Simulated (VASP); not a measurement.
# CrCl3: magnetic orders, part 2 of 5

Wanted: the lowest of several collinear orders of CrCl3. The start is a computed cell from the Materials Project.

VASP 6.6.1, plane waves and PAW; the level of theory is named at each step.

Still holding for the runs below: The magnetic state follows from one typed start and may not be the lowest.

So far, largest spin moment in the PAW sphere (μB): step 2 (magnetic order, 8 atoms, start order ferro) 3.02.

### 3. Magnetic order, 16 atoms, start order antiferro q=(0,1/2,1/2)

This step: PBE, DFT+U (Cr d 3.5 eV), spin-polarised, from moments of both signs; plane waves and PAW (Cr_pv, Cl) (VASP 6.6.1).

System of this step: CrCl3. It takes space group R-3 (No. 148, trigonal). Conventional cell: a = 5.996 Å, b = 5.996 Å, c = 17.885 Å, α = 90.00°, β = 90.00°, γ = 120.00°. Nearest to Cr lie 6 Cl at 2.35 Å. Cl has 2 Cr at 2.35 Å nearest. Nearest to Cl lie 2 Cr at 2.35 Å. Cl has 2 Cr at 2.35 Å nearest. Farther neighbours and most contacts between anions are not listed.

INCAR reads:

```
SYSTEM = CrCl3
PREC = Normal
ENCUT = 350
EDIFF = 1E-06
NELM = 150
ISMEAR = -1
SIGMA = 0.1
LREAL = .FALSE.
ALGO = Normal
GGA = PE
NBANDS = 84
ISPIN = 2
MAGMOM = 3 -3 -3 3 0 0 0 0 0 0 0 0 0 0 0 0
LDAU = .TRUE.
LDAUTYPE = 2
LDAUL = 2 -1
LDAUU = 3.5 0
LDAUJ = 0 0
LDAUPRINT = 1
LASPH = .TRUE.
LMAXMIX = 4
LORBIT = 11
LWAVE = .FALSE.
LCHARG = .TRUE.
KPAR = 4
AMIX = 0.2
BMIX = 1E-04
AMIX_MAG = 0.8
BMIX_MAG = 1E-04
```

POSCAR reads:

```
CrCl3
1.0
    2.9980550308      1.7309278791      5.9617363935
   -5.9961100616      3.4618557582     11.9234727870
   -2.9980550308     -1.7309278791     11.9234727870
Cr Cl
4 12
Direct
    0.3334694100      0.0000000000      0.3334694100
    0.3334694100      0.5000000000      0.3334694100
    0.6665305900      0.0000000000      0.6665305900
    0.6665305900      0.5000000000      0.6665305900
    0.7189922000      0.8218606200      0.4306540800
    0.7189922000      0.3218606200      0.4306540800
    0.9256246800      0.1441690600      0.2810078000
    0.9256246800      0.6441690600      0.2810078000
    0.0743753200      0.8558309400      0.7189922000
    0.0743753200      0.3558309400      0.7189922000
    0.5693459200      0.6776915600      0.9256246800
    0.5693459200      0.1776915600      0.9256246800
    0.2810078000      0.1781393800      0.5693459200
    0.2810078000      0.6781393800      0.5693459200
    0.4306540800      0.3223084400      0.0743753200
    0.4306540800      0.8223084400      0.0743753200
```

KPOINTS reads:

```
Automatic mesh
0
Gamma
6 3 6
0 0 0
```

PAW data sets: Cr_pv and Cl (PBE family, release 64).

Launch:

```
> mpirun -np 4 vasp_std
```

Log:

```text
[banner, memory and clock lines left out]
running    4 mpi-ranks, on    1 nodes
 distrk:  each k-point on    1 cores,    4 groups
 distr:  one band on    1 cores,    1 groups

 POSCAR found type information on POSCAR CrCl
 POSCAR found :  2 types and      16 ions
 LDA part: xc-table for (Slater+PW92), standard interpolation
|                                                                             |
|           W    W    AA    RRRRR   N    N  II  N    N   GGGG   !!!           |
|           W    W   A  A   R    R  NN   N  II  NN   N  G    G  !!!           |
|           W    W  A    A  R    R  N N  N  II  N N  N  G       !!!           |
|           W WW W  AAAAAA  RRRRR   N  N N  II  N  N N  G  GGG   !            |
|           WW  WW  A    A  R   R   N   NN  II  N   NN  G    G                |
|           W    W  A    A  R    R  N    N  II  N    N   GGGG   !!!           |
|                                                                             |
|     Your reciprocal lattice and k-lattice belong to different lattice       |
|     classes:                                                                |
|                                                                             |
|        The reciprocal lattice is simple monoclinic,                         |
|        whereas your k-lattice is rhombohedral (trigonal).                   |
|                                                                             |
|     Results are often still useful ...                                      |
|                                                                             |

 POSCAR, INCAR and KPOINTS ok, starting setup
 FFT: planning ... GRIDC
 FFT: planning ... GRID_SOFT
 FFT: planning ... GRID
 WAVECAR not read
 entering main loop
       N       E                     dE             d eps       ncg     rms          rms(c)
DAV:   1     0.113311377682E+04    0.11331E+04   -0.54602E+04 22032   0.109E+03
DAV:   2     0.516426955523E+02   -0.10815E+04   -0.10239E+04 22700   0.316E+02
DAV:   3    -0.699096566737E+02   -0.12155E+03   -0.12008E+03 21216   0.112E+02
DAV:   4    -0.731473256571E+02   -0.32377E+01   -0.32310E+01 21432   0.198E+01
DAV:   5    -0.732466825910E+02   -0.99357E-01   -0.99328E-01 24636   0.344E+00    0.291E+01
DAV:   6    -0.694077445605E+02    0.38389E+01   -0.31573E+01 24156   0.280E+01    0.194E+01
DAV:   7    -0.701008584409E+02   -0.69311E+00   -0.35256E+00 22736   0.845E+00    0.156E+01
DAV:   8    -0.702824480256E+02   -0.18159E+00   -0.11385E+00 21672   0.441E+00    0.931E+00
DAV:   9    -0.704116430224E+02   -0.12919E+00   -0.47302E-01 24776   0.613E+00    0.539E+00
DAV:  10    -0.704594322600E+02   -0.47789E-01   -0.16765E-01 21756   0.344E+00    0.990E-01
DAV:  11    -0.704532545092E+02    0.61778E-02   -0.26819E-02 19696   0.629E-01    0.821E-01
DAV:  12    -0.704507147984E+02    0.25397E-02   -0.15765E-02 20608   0.370E-01    0.615E-01
DAV:  13    -0.704506154013E+02    0.99397E-04   -0.29023E-03 20976   0.247E-01    0.262E-01
DAV:  14    -0.704504889070E+02    0.12649E-03   -0.12648E-03 23048   0.242E-01    0.104E-01
DAV:  15    -0.704505733994E+02   -0.84492E-04   -0.28373E-04 21816   0.656E-02    0.423E-02
DAV:  16    -0.704505661425E+02    0.72570E-05   -0.32721E-05 20568   0.237E-02    0.254E-02
DAV:  17    -0.704505761068E+02   -0.99643E-05   -0.20667E-05 21636   0.281E-02    0.283E-02
DAV:  18    -0.704505755845E+02    0.52220E-06   -0.55118E-06 17968   0.106E-02
   1 F= -.70450576E+02 E0= -.70450572E+02  d E =-.640932E-05  mag=     0.0000
```

Elapsed: 14 min, on 4 MPI ranks of AMD EPYC 7R43, shared host; peak memory 5.2 GiB.

OUTCAR, selected parts (step 3):

```text
  LATTYP: Found a simple monoclinic cell.
 ALAT       =     6.8939644702
 B/A-ratio  =     0.8697622518
 C/A-ratio  =     1.3253250072
 COS(beta)  =    -0.1837387991

 Subroutine GETGRP returns: Found  2 space group operations
 (whereof  2 operations were pure point group operations)

The static configuration has the point symmetry S_2 .

 Found     56 irreducible k-points:

   k-points           NKPTS =     56   k-points in BZ     NKDIM =     56   number of bands    NBANDS=     84

   dimension x,y,z NGX =    32 NGY =   64 NGZ =   60
   dimension x,y,z NGXF=    64 NGYF=  128 NGZF=  120

   ENCUT  =  350.0 eV  25.72 Ry    5.07 a.u.  10.52 21.03 18.94*2*pi/ulx,y,z

   NELECT =     132.0000    total number of electrons

atom =   1  type =  1  l = 2

 onsite density matrix

spin component  1

  0.7311  0.2866  0.0003 -0.0008 -0.0012
  0.2866  0.5313 -0.0014  0.0007  0.0015
  0.0003 -0.0014  0.9338  0.0009  0.0003
 -0.0008  0.0007  0.0009  0.5323 -0.2853
 -0.0012  0.0015  0.0003 -0.2853  0.7324

spin component  2

  0.0918 -0.0739  0.0005  0.0004  0.0002
 -0.0739  0.1424  0.0002 -0.0005 -0.0006
  0.0005  0.0002  0.0354 -0.0001  0.0003
  0.0004 -0.0005 -0.0001  0.1418  0.0732
  0.0002 -0.0006  0.0003  0.0732  0.0915

 occupancies and eigenvectors

  o =  0.0353  v =  0.0000  0.0000  0.0000  0.0000  0.0000 -0.1188 -0.0838  0.9856  0.0494 -0.0708      0.0000  0.0000  0.0000  0.0000  0.0000  0.0000  0.0000  0.0000  0.0000  0.0000
  o =  0.0390  v =  0.0000  0.0000  0.0000  0.0000  0.0000  0.6969  0.4987  0.1690 -0.2827  0.3964      0.0000  0.0000  0.0000  0.0000  0.0000  0.0000  0.0000  0.0000  0.0000  0.0000
  o =  0.0393  v =  0.0000  0.0000  0.0000  0.0000  0.0000  0.4027  0.2869 -0.0032  0.5053 -0.7072      0.0000  0.0000  0.0000  0.0000  0.0000  0.0000  0.0000  0.0000  0.0000  0.0000
  o =  0.1936  v =  0.0000  0.0000  0.0000  0.0000  0.0000  0.2866 -0.4003 -0.0003 -0.7086 -0.5055      0.0000  0.0000  0.0000  0.0000  0.0000  0.0000  0.0000  0.0000  0.0000  0.0000
  o =  0.1957  v =  0.0000  0.0000  0.0000  0.0000  0.0000 -0.5059  0.7083 -0.0013 -0.4002 -0.2867      0.0000  0.0000  0.0000  0.0000  0.0000  0.0000  0.0000  0.0000  0.0000  0.0000
  o =  0.3266  v =  0.5033 -0.7080 -0.0026  0.4033  0.2876  0.0000  0.0000  0.0000  0.0000  0.0000      0.0000  0.0000  0.0000  0.0000  0.0000  0.0000  0.0000  0.0000  0.0000  0.0000
  o =  0.3312  v = -0.2866  0.4041 -0.0002  0.7090  0.5018  0.0000  0.0000  0.0000  0.0000  0.0000      0.0000  0.0000  0.0000  0.0000  0.0000  0.0000  0.0000  0.0000  0.0000  0.0000
  o =  0.9335  v =  0.3171  0.2233  0.8977 -0.1202  0.1714  0.0000  0.0000  0.0000  0.0000  0.0000      0.0000  0.0000  0.0000  0.0000  0.0000  0.0000  0.0000  0.0000  0.0000  0.0000
  o =  0.9346  v =  0.4076  0.2880 -0.0135  0.5010 -0.7070  0.0000  0.0000  0.0000  0.0000  0.0000      0.0000  0.0000  0.0000  0.0000  0.0000  0.0000  0.0000  0.0000  0.0000  0.0000
  o =  0.9350  v = -0.6308 -0.4502  0.4405  0.2630 -0.3691  0.0000  0.0000  0.0000  0.0000  0.0000      0.0000  0.0000  0.0000  0.0000  0.0000  0.0000  0.0000  0.0000  0.0000  0.0000

atom =   2  type =  1  l = 2

 onsite density matrix

spin component  1

spin component  2

 occupancies and eigenvectors

  o =  0.0353  v = -0.1188 -0.0838  0.9856  0.0494 -0.0708  0.0000  0.0000  0.0000  0.0000  0.0000      0.0000  0.0000  0.0000  0.0000  0.0000  0.0000  0.0000  0.0000  0.0000  0.0000
  o =  0.0390  v =  0.6969  0.4987  0.1690 -0.2827  0.3964  0.0000  0.0000  0.0000  0.0000  0.0000      0.0000  0.0000  0.0000  0.0000  0.0000  0.0000  0.0000  0.0000  0.0000  0.0000
  o =  0.0393  v =  0.4027  0.2869 -0.0032  0.5053 -0.7072  0.0000  0.0000  0.0000  0.0000  0.0000      0.0000  0.0000  0.0000  0.0000  0.0000  0.0000  0.0000  0.0000  0.0000  0.0000
  o =  0.1936  v =  0.2866 -0.4003 -0.0003 -0.7086 -0.5055  0.0000  0.0000  0.0000  0.0000  0.0000      0.0000  0.0000  0.0000  0.0000  0.0000  0.0000  0.0000  0.0000  0.0000  0.0000
  o =  0.1957  v = -0.5059  0.7083 -0.0013 -0.4002 -0.2867  0.0000  0.0000  0.0000  0.0000  0.0000      0.0000  0.0000  0.0000  0.0000  0.0000  0.0000  0.0000  0.0000  0.0000  0.0000
  o =  0.3266  v =  0.0000  0.0000  0.0000  0.0000  0.0000  0.5033 -0.7080 -0.0026  0.4033  0.2876      0.0000  0.0000  0.0000  0.0000  0.0000  0.0000  0.0000  0.0000  0.0000  0.0000
  o =  0.3312  v =  0.0000  0.0000  0.0000  0.0000  0.0000 -0.2866  0.4041 -0.0002  0.7090  0.5018      0.0000  0.0000  0.0000  0.0000  0.0000  0.0000  0.0000  0.0000  0.0000  0.0000
  o =  0.9335  v =  0.0000  0.0000  0.0000  0.0000  0.0000  0.3171  0.2233  0.8977 -0.1202  0.1714      0.0000  0.0000  0.0000  0.0000  0.0000  0.0000  0.0000  0.0000  0.0000  0.0000
  o =  0.9346  v =  0.0000  0.0000  0.0000  0.0000  0.0000  0.4076  0.2880 -0.0135  0.5010 -0.7070      0.0000  0.0000  0.0000  0.0000  0.0000  0.0000  0.0000  0.0000  0.0000  0.0000
  o =  0.9350  v =  0.0000  0.0000  0.0000  0.0000  0.0000 -0.6308 -0.4502  0.4405  0.2630 -0.3691      0.0000  0.0000  0.0000  0.0000  0.0000  0.0000  0.0000  0.0000  0.0000  0.0000

atom =   3  type =  1  l = 2

 onsite density matrix

spin component  1

spin component  2

 occupancies and eigenvectors

atom =   4  type =  1  l = 2

 onsite density matrix

spin component  1

spin component  2

 occupancies and eigenvectors

 E-fermi :   2.1941

 spin component 1
 k-point     1 :       0.0000    0.0000    0.0000
  band No.  band energies     occupation
    ...
     62       0.5053      1.00000
     63       0.5441      1.00000
     64       0.6682      1.00000
     65       0.7092      1.00000
     66       0.7328      1.00000
     67       3.6839      0.00000
     68       3.7177      0.00000
     69       3.7657      0.00000
     70       3.8089      0.00000
     71       5.0096      0.00000
    ...

 k-point     2 :       0.1667   -0.0000    0.0000
  band No.  band energies     occupation
    ...
     62       0.5118      1.00000
     63       0.5443      1.00000
     64       0.5852      1.00000
     65       0.6569      1.00000
     66       0.7123      1.00000
     67       3.6792      0.00000
     68       3.7162      0.00000
     69       3.7428      0.00000
     70       3.8197      0.00000
     71       5.0148      0.00000
    ...

 k-point     3 :       0.3333   -0.0000    0.0000
  band No.  band energies     occupation
    ...
     62       0.4336      1.00000
     63       0.5313      1.00000
     64       0.6002      1.00000
     65       0.6602      1.00000
     66       0.7408      1.00000
     67       3.6650      0.00000
     68       3.6955      0.00000
     69       3.7694      0.00000
     70       3.8039      0.00000
     71       5.0278      0.00000
    ...

 k-point     4 :       0.5000   -0.0000    0.0000
  band No.  band energies     occupation
    ...
     62       0.4398      1.00000
     63       0.5399      1.00000
     64       0.6607      1.00000
     65       0.6940      1.00000
     66       0.7299      1.00000
     67       3.6495      0.00000
     68       3.7042      0.00000
     69       3.7527      0.00000
     70       3.8219      0.00000
     71       5.0358      0.00000
    ...

  Total        6.9721770      7.0898494      6.5603176     -0.1080505     -0.0184676      0.0049435
  in kB       30.0889059     30.5967292     28.3114988     -0.4662991     -0.0796980      0.0213340
  external PRESSURE =      29.6657113 kB  Pullay stress =       0.0000000 kB

  energy-cutoff  :      350.00
  volume of cell :      371.26
      direct lattice vectors                 reciprocal lattice vectors
     2.998055031  1.730927879  5.961736393     0.166774791  0.096287470  0.055912122
    -5.996110062  3.461855758 11.923472787    -0.083387395  0.144431205  0.000000000
    -2.998055031 -1.730927879 11.923472787     0.000000000 -0.192574941  0.055912122

 POSITION                                       TOTAL-FORCE (eV/Angst)
 -----------------------------------------------------------------------------------
      0.00000      0.00000      5.96417        -0.005546     -0.002651     -0.015668
     -2.99806      1.73093     11.92591        -0.005546     -0.002651     -0.015668
      0.00000      0.00000     11.92104         0.005546      0.002651      0.015668
     -2.99806      1.73093     17.88278         0.005546      0.002651      0.015668
     -4.06351      3.34426     19.22077         0.077493      0.144751      0.268399
     -1.06546      1.61333     13.25903         0.077493      0.144751      0.268399
      1.06814      1.61488     10.58792        -0.087288      0.163558     -0.290846
     -1.92991      3.34581     16.54965        -0.087288      0.163558     -0.290846
     -7.06425      1.84698     19.22077         0.087288     -0.163558      0.290846
     -4.06620      0.11605     13.25903         0.087288     -0.163558      0.290846
     -5.13166      1.72938     22.51139         0.163412     -0.016445     -0.267453
     -2.13360     -0.00155     16.54965         0.163412     -0.016445     -0.267453
     -1.93260      0.11760     10.58792        -0.077493     -0.144751     -0.268399
     -4.93065      1.84853     16.54965        -0.077493     -0.144751     -0.268399
     -0.86445      1.73248      7.29729        -0.163412      0.016445      0.267453
     -3.86251      3.46341     13.25903        -0.163412      0.016445      0.267453
 -----------------------------------------------------------------------------------
    total drift:                               -0.000000      0.000000     -0.000000

  FREE ENERGIE OF THE ION-ELECTRON SYSTEM (eV)
  ---------------------------------------------------
  free  energy   TOTEN  =       -70.4505755845 eV

  energy  without entropy=      -70.4505691752  energy(sigma->0) =      -70.45057238

 total charge
# of ion       s       p       d       tot
------------------------------------------
    1        0.273   6.279   3.939  10.491
    2        0.273   6.279   3.939  10.491
    3        0.273   6.279   3.939  10.491
    4        0.273   6.279   3.939  10.491
    5        1.604   3.531   0.000   5.135
    6        1.604   3.531   0.000   5.135
    7        1.604   3.532   0.000   5.136
    8        1.604   3.532   0.000   5.136
    9        1.604   3.532   0.000   5.136
   10        1.604   3.532   0.000   5.136
   11        1.604   3.531   0.000   5.135
   12        1.604   3.531   0.000   5.135
   13        1.604   3.531   0.000   5.135
   14        1.604   3.531   0.000   5.135
   15        1.604   3.531   0.000   5.135
   16        1.604   3.531   0.000   5.135
--------------------------------------------------
tot         20.338  67.491  15.757 103.587

 magnetization (x)
# of ion       s       p       d       tot
------------------------------------------
    1        0.028   0.031   2.951   3.010
    2       -0.028  -0.031  -2.951  -3.010
    3       -0.028  -0.031  -2.951  -3.010
    4        0.028   0.031   2.951   3.010
    5       -0.001  -0.048   0.000  -0.049
    6        0.001   0.048   0.000   0.049
    7        0.000  -0.000   0.000  -0.000
    8       -0.000   0.000   0.000   0.000
    9       -0.000   0.000   0.000   0.000
   10        0.000  -0.000   0.000  -0.000
   11        0.001   0.048   0.000   0.049
   12       -0.001  -0.048   0.000  -0.049
   13        0.001   0.048   0.000   0.049
   14       -0.001  -0.048   0.000  -0.049
   15       -0.001  -0.048   0.000  -0.049
   16        0.001   0.048   0.000   0.049
--------------------------------------------------
tot          0.000   0.000   0.000   0.000

[... 6 further parts left out ...]
```

Numbers from this step:

- electrons: 132
- free energy (TOTEN): -70.4506 eV
- Fermi energy: 2.194 eV
- gap on the k-mesh: 2.819 eV
- least direct gap on the k-mesh: 2.847 eV

Spin moment in the PAW sphere by atom:

```
atom  spin moment in the PAW sphere (μB)
 Cr1                                3.01
 Cr2                               -3.01
 Cr3                               -3.01
 Cr4                                3.01
 Cl5                               -0.05
 Cl6                                0.05
 Cl7                                0.00
 Cl8                                0.00
 Cl9                                0.00
Cl10                                0.00
Cl11                                0.05
Cl12                               -0.05
Cl13                                0.05
Cl14                               -0.05
Cl15                               -0.05
Cl16                                0.05
```

Force by atom:

```
atom  x (eV/Å)  y (eV/Å)  z (eV/Å)   size
 Cr1    -0.006    -0.003    -0.016  0.017
 Cr2    -0.006    -0.003    -0.016  0.017
 Cr3     0.006     0.003     0.016  0.017
 Cr4     0.006     0.003     0.016  0.017
 Cl5     0.077     0.145     0.268  0.315
 Cl6     0.077     0.145     0.268  0.315
 Cl7    -0.087     0.164    -0.291  0.345
 Cl8    -0.087     0.164    -0.291  0.345
 Cl9     0.087    -0.164     0.291  0.345
Cl10     0.087    -0.164     0.291  0.345
Cl11     0.163    -0.016    -0.267  0.314
Cl12     0.163    -0.016    -0.267  0.314
Cl13    -0.077    -0.145    -0.268  0.315
Cl14    -0.077    -0.145    -0.268  0.315
Cl15    -0.163     0.016     0.267  0.314
Cl16    -0.163     0.016     0.267  0.314
```

Spin density in the ac plane at fractional y = 0.178, with atoms of Cl within 0.2 Å of it.

Ten even steps from '0' (-9.26 × 1e-2 e/Å³) to '9' (10.00 × 1e-2 e/Å³), each cell a mean:
```
4444444554223444444
4444444556544444444
4444444445545554444
4444444444444454444
4444444444444444444
4444444444444444444
4444444444444444444
4444444444444444444
4444455444444444444
4455456644444555444
4445545754223455544
4444433554300244554
4444444444420023444
4444444444443222344
4444444444444444444
4444444444444445554
4455444444444444665
3455554444444443344
3345765444444444345
6445798654444444456
5545589865444444445
4544556776544444444
4444444555544444444
4444444443344444444
```
Columns run along a (6.9 Å), rows up along c (12.4 Å). Atoms in or near the plane, at fractional coordinates: Cl at (0.57, 0.93), Cl at (0.28, 0.57).

Valence density in the ac plane at fractional y = 0.178, with atoms of Cl within 0.2 Å of it. It is the smooth field of the valence electrons, not physical close to the nuclei.

Ten even steps from '_' (0.0 e/Å³) to '@' (1.6 e/Å³), each cell a mean:
```
______________--%%@@%%##==..__________
......________..==@@++++@@==..______..
..::....________..==%%%%@@%%--..______
__......____________::==####==..______
________________________..::::..______
______________________________________
______________________________________
__..----::..__________..______________
__::++%%%%**::..____..::::::..________
__..==@@%%**%%==..__..::====--..______
____..==%%++**@@==......--==++--..____
________--##@@@@##--......::----::____
__________..--====::..............____
________________....________..________
__________________________........____
__________________________..--====::__
..________......__________..==%%@@%%++
**::____....----::..________::**@@##%%
@@**::......--==++--..________::**@@%%
%%**--......::--====::..________..==##
::::::..____....::::::..____________..
______________........________________
____________..::::....________________
____________..--****==::______________
```
Columns run along a (6.9 Å), rows up along c (12.4 Å). Atoms in or near the plane, at fractional coordinates: Cl at (0.57, 0.93), Cl at (0.28, 0.57).

The largest moment at the end is 3.01 μB, and the moments of the cell sum to 0.00 μB.

(Part 2 of 5 ends here.)

[Lines on the potential files, build, host, timing and source positions are cut from VASP's logs without a mark.]

[Logs are printed without paths, hosts, clocks, repeated set-up lines and the standing remarks that a program may print on its own settings, such as how far it seeks lower states.]

[Hosts, paths, dates, database ids (printed as entryN), source tags and the programs' standing remarks are cut or masked in the printed files.]

[Runs that stopped without an error message from VASP are left out.]

[In band tables of VASP the shares of atoms and orbitals are scaled to a sum of 1 inside the atoms' spheres.]
